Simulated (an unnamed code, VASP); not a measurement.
# In2O3 in two plane-wave programs, part 2 of 2

Aim: how closely do two programs agree when they are given the same cell, functional and k mesh? The cell is taken from a series of runs on this material, whose earlier steps may have relaxed, scaled, displaced or heated it; both programs get it as it stands.

VASP 6.6.1 and the unnamed code.

So far. Step 2 (VASP: single point, PBE): The run ends at a pressure of 8.82 GPa, with forces up to 0.14 eV/Å.

## (5) the unnamed code: single point, PBE, spin-orbit coupling

Level of this step: the unnamed code beside VASP: Kohn-Sham DFT, plane waves, PBE, spin-orbit coupling (unnamed code).

A single point takes one fixed geometry, so differences don't come from the geometry; what else differs is listed under the comparison.

The cell is taken from a series of runs on this material, whose earlier steps may have relaxed, scaled, displaced or heated it; both programs get it as it stands.

input.yaml

```yaml
crystal:
  lattice:
    - [2.7435, 1.5839604635, 4.8366666667]
    - [-2.7435, 1.5839604635, 4.8366666667]
    - [0.0, -3.167920927, 4.8366666667]
  atoms:
    - { symbol: In, position: [0.35731, 0.35731, 0.35731] }
    - { symbol: In, position: [0.14269, 0.14269, 0.14269] }
    - { symbol: In, position: [0.64269, 0.64269, 0.64269] }
    - { symbol: In, position: [0.85731, 0.85731, 0.85731] }
    - { symbol: O, position: [0.548, 0.952, 0.25] }
    - { symbol: O, position: [0.25, 0.548, 0.952] }
    - { symbol: O, position: [0.952, 0.25, 0.548] }
    - { symbol: O, position: [0.452, 0.048, 0.75] }
    - { symbol: O, position: [0.75, 0.452, 0.048] }
    - { symbol: O, position: [0.048, 0.75, 0.452] }
kpoints:
  mp_grid: { grid: [6, 6, 6] }
  band_path:
    path:
      - [0.0, 0.0, 0.0]
      - [0.5, 0.5, 0.5]
      - [0.7618334884, 0.2381665116, 0.5]
      - [0.5, -0.2381665116, 0.2381665116]
      - [0.5, 0.0, 0.0]
      - [0.3690832558, -0.3690832558, 0.0]
      - [0.6309167442, 0.0, 0.3690832558]
      - [0.5, 0.0, 0.5]
      - [0.3, 0.0, 0.0]
    npoints: 1
hamiltonian:
  xc: pbe
scf:
  occupations: { method: fixed }
  n_extra_bands: 14
magnetization:
  noncollinear: true
  spin_orbit: true
output:
  forces: true
  stress: true
  eigenvalues: true
```

Numbers of over 12 decimals in the logs are rounded to 6 here.

What it wrote:

```text
[...]
GPUs: using 1 of 1 available (devices: 1).
[...]
non-collinear run that drives no moment, with spin-orbit: no starting moment large enough to seed its density (crystal.atoms[].spin), no starting occupations that ask for one, no magnetisation constraint and no magnetic field, so the semilocal B_xc is pinned to zero
[...]
k-point 1: bands = [... 84 lower, 8.8021, 8.8021, 8.9399, 8.9399, 11.1735, 11.1735, 14.9149, 14.9149, ... 10 higher]
  k-point 2: bands = [... 84 lower, 8.8569, 8.8569, 8.9941, 8.9941, 12.5992, 12.5992, 14.9252, 14.9252, ... 10 higher]
  k-point 31: bands = [... 84 lower, 8.8048, 8.8048, 8.8048, 8.8048, 13.4347, 13.4347, 13.4347, 13.4347, ... 10 higher]
[key lines of the parts left out:]
SCF converged after 8 iterations
Magnetization: |M| = 0.0000 μB,  M = (+0.0000, +0.0000, +0.0000) μB
Free energy (F): -25803.955722 eV
Fermi energy:    8.994080 eV
P = ⅓ Tr σ = 8.3926 GPa (83.926 kbar)
```

It took 5.1 s on 1 × NVIDIA H100 80GB HBM3 (shared by up to 3 runs) with 3 threads of AMD EPYC 7R13 (Zen 3), shared host.

## (6) VASP: single point, PBE, spin-orbit coupling

The same cell, functional and mesh now go to VASP, with its own data sets.

INCAR

```
SYSTEM = In2O3
PREC = Accurate
ENCUT = 600
EDIFF = 1E-06
NELM = 200
ISMEAR = 0
SIGMA = 0.01
LREAL = .FALSE.
ALGO = Normal
GGA = PE
LNONCOLLINEAR = .TRUE.
MAGMOM = 0 0 0 0 0 0 0 0 0 0 0 0 0 0 0 0 0 0 0 0 0 0 0 0 0 0 0 0 0 0
NBANDS = 108
GGA_COMPAT = .FALSE.
LASPH = .TRUE.
LSORBIT = .TRUE.
LORBIT = 11
LWAVE = .FALSE.
LCHARG = .FALSE.
ISIF = 2
EFERMI = MIDGAP
KPAR = 2
```

POSCAR

```
In2O3
1.0
    2.7435000000      1.5839604635      4.8366666667
   -2.7435000000      1.5839604635      4.8366666667
    0.0000000000     -3.1679209270      4.8366666667
In O
4 6
Direct
    0.3573100000      0.3573100000      0.3573100000
    0.1426900000      0.1426900000      0.1426900000
    0.6426900000      0.6426900000      0.6426900000
    0.8573100000      0.8573100000      0.8573100000
    0.5480000000      0.9520000000      0.2500000000
    0.2500000000      0.5480000000      0.9520000000
    0.9520000000      0.2500000000      0.5480000000
    0.4520000000      0.0480000000      0.7500000000
    0.7500000000      0.4520000000      0.0480000000
    0.0480000000      0.7500000000      0.4520000000
```

KPOINTS

```
Automatic mesh
0
Gamma
6 6 6
0 0 0
```

PAW data sets: In_d and O (PBE family, release 64).

Started as:

```console
$ mpirun -np 2 vasp_ncl
```

What it wrote:

```text
[... set-up lines as in an earlier step ...]
 entering main loop
       N       E                     dE             d eps       ncg     rms          rms(c)
DAV:   1     0.154015288617E+04    0.15402E+04   -0.41585E+04  7160   0.259E+03
DAV:   2     0.348693173710E+03   -0.11915E+04   -0.11329E+04  6912   0.767E+02
DAV:   3    -0.149517398709E+02   -0.36364E+03   -0.34069E+03  7276   0.332E+02
DAV:   4    -0.640097756974E+02   -0.49058E+02   -0.48069E+02  9292   0.127E+02
[...]
DAV:  13    -0.554160712660E+02    0.11691E-04   -0.53791E-05  9240   0.905E-02    0.178E-02
DAV:  14    -0.554160724145E+02   -0.11484E-05   -0.96720E-06  9616   0.207E-02    0.154E-02
DAV:  15    -0.554160733354E+02   -0.92090E-06   -0.99130E-07  5424   0.634E-03
   1 F= -.55416073E+02 E0= -.55416073E+02  d E =0.000000E+00  mag=     0.0000    -0.0000    -0.0000
```

Parts of OUTCAR (step 6):

```text
  Total        7.3203026      7.3203026      6.0808607      0.0000000     -0.0000000      0.0000000
  in kB       93.0021322     93.0021322     77.2554146      0.0000000     -0.0000000      0.0000000
  external PRESSURE =      87.7532263 kB  Pullay stress =       0.0000000 kB

 POSITION                                       TOTAL-FORCE (eV/Angst)
 -----------------------------------------------------------------------------------
      0.00000      0.00000      5.18457         0.000000      0.000000      0.007831
      0.00000      0.00000      2.07043         0.000000      0.000000     -0.007831
      0.00000      0.00000      9.32543         0.000000      0.000000     -0.007831
      0.00000      0.00000     12.43957         0.000000      0.000000      0.007831
     -1.10837      1.58396      8.46417        -0.137829      0.000000     -0.000000
     -0.81756     -1.75186      8.46417         0.068914     -0.119363     -0.000000
      1.92594      0.16790      8.46417         0.068914      0.119363     -0.000000
      1.10837     -1.58396      6.04583         0.137829     -0.000000      0.000000
      0.81756      1.75186      6.04583        -0.068914      0.119363     -0.000000
     -1.92594     -0.16790      6.04583        -0.068914     -0.119363     -0.000000
 -----------------------------------------------------------------------------------
    total drift:                               -0.000000      0.000000      0.000000

  FREE ENERGIE OF THE ION-ELECTRON SYSTEM (eV)
  ---------------------------------------------------
  free  energy   TOTEN  =       -55.4160733354 eV

  energy  without entropy=      -55.4160733354  energy(sigma->0) =      -55.41607334

 magnetization (x)
# of ion       s       p       d       tot
------------------------------------------
    1        0.000   0.000   0.000   0.000
    2        0.000   0.000  -0.000   0.000
    3        0.000   0.000   0.000   0.000
    4        0.000   0.000  -0.000   0.000
    5        0.000   0.000   0.000   0.000
    6       -0.000  -0.000   0.000  -0.000
    7       -0.000  -0.000   0.000  -0.000
    8        0.000   0.000   0.000   0.000
    9       -0.000  -0.000   0.000  -0.000
   10       -0.000  -0.000   0.000  -0.000
--------------------------------------------------
tot          0.000   0.000   0.000   0.000

 magnetization (y)
# of ion       s       p       d       tot
------------------------------------------
    1       -0.000   0.000   0.000   0.000
    2        0.000  -0.000   0.000   0.000
    3       -0.000   0.000   0.000   0.000
    4        0.000  -0.000   0.000   0.000
    5        0.000   0.000   0.000   0.000
    6        0.000   0.000   0.000   0.000
    7       -0.000  -0.000   0.000  -0.000
    8        0.000   0.000   0.000   0.000
    9        0.000   0.000   0.000   0.000
   10       -0.000  -0.000   0.000  -0.000
--------------------------------------------------
tot         -0.000   0.000   0.000   0.000

 magnetization (z)
# of ion       s       p       d       tot
------------------------------------------
    1        0.000   0.000   0.000   0.000
    2       -0.000  -0.000  -0.000  -0.000
    3        0.000   0.000   0.000   0.000
    4       -0.000  -0.000  -0.000  -0.000
    5        0.000   0.000   0.000   0.000
    6        0.000  -0.000   0.000  -0.000
    7       -0.000   0.000   0.000   0.000
    8        0.000   0.000   0.000   0.000
    9        0.000  -0.000   0.000  -0.000
   10       -0.000   0.000   0.000   0.000
--------------------------------------------------
tot         -0.000   0.000  -0.000   0.000

[... 1 part as in an earlier step ...]

[... 2 further parts left out ...]
[key lines of the parts left out:]
E-fermi :   6.2724
```

The run ends at a pressure of 8.78 GPa, with forces up to 0.14 eV/Å.

## (7) Comparison

What differs besides the data sets and the points named for the pairs above, as far as they apply: spin-orbit coupling enters by fully relativistic files in the unnamed code and inside the spheres in VASP; fixed occupations in the unnamed code, narrow Gaussian smearing in VASP. Total energies have different zeros and are not compared.

Both answers:

```csv
quantity,unnamed code,VASP,difference
pressure (GPa),8.39,8.78,-0.38
gap on the k mesh (eV),1.305,1.297,+0.008
```

Forces (eV/Å; atoms numbered as in POSCAR):

```csv
atom,"unnamed code x, y, z","VASP x, y, z"
In1,"0.000, 0.000, 0.023","0.000, 0.000, 0.008"
In2,"0.000, 0.000, -0.023","0.000, 0.000, -0.008"
In3,"0.000, 0.000, -0.023","0.000, 0.000, -0.008"
In4,"0.000, 0.000, 0.023","0.000, 0.000, 0.008"
O5,"-0.124, 0.000, 0.000","-0.138, 0.000, 0.000"
O6,"0.062, -0.108, 0.000","0.069, -0.119, 0.000"
O7,"0.062, 0.108, 0.000","0.069, 0.119, 0.000"
O8,"0.124, 0.000, 0.000","0.138, 0.000, 0.000"
O9,"-0.062, 0.108, 0.000","-0.069, 0.119, 0.000"
O10,"-0.062, -0.108, 0.000","-0.069, -0.119, 0.000"
```

The forces differ by 8.2 meV/Å r.m.s., which is 13.4 % of the r.m.s. force of 0.062 eV/Å (both taken over all components). A gap on the mesh is an upper bound, since the band edges may lie between its points.

## (8) Outcome

```
r.m.s. force difference (single point, PBE)                      : 7.9 meV/Å
r.m.s. force difference (single point, PBE, spin-orbit coupling) : 8.2 meV/Å
```

**Reading.** The r.m.s. force difference is 8.2 meV/Å (single point, PBE, spin-orbit coupling), within the 12 meV/Å picked in this series as the mark of a large difference. Such differences can come from data sets, numerical settings and the points named under the comparisons, not from the functional's error against experiment.

[Lines on the potential files, build, host, timing and source positions are cut from VASP's logs without a mark.]

[Logs are printed without paths, hosts, clocks, repeated set-up lines and the standing remarks that a program may print on its own settings, such as how far it seeks lower states.]

[Hosts, paths, dates, database ids (printed as entryN), source tags and the programs' standing remarks are cut or masked in the printed files.]

[VASP runs that did not converge can be left out without a line of their own.]
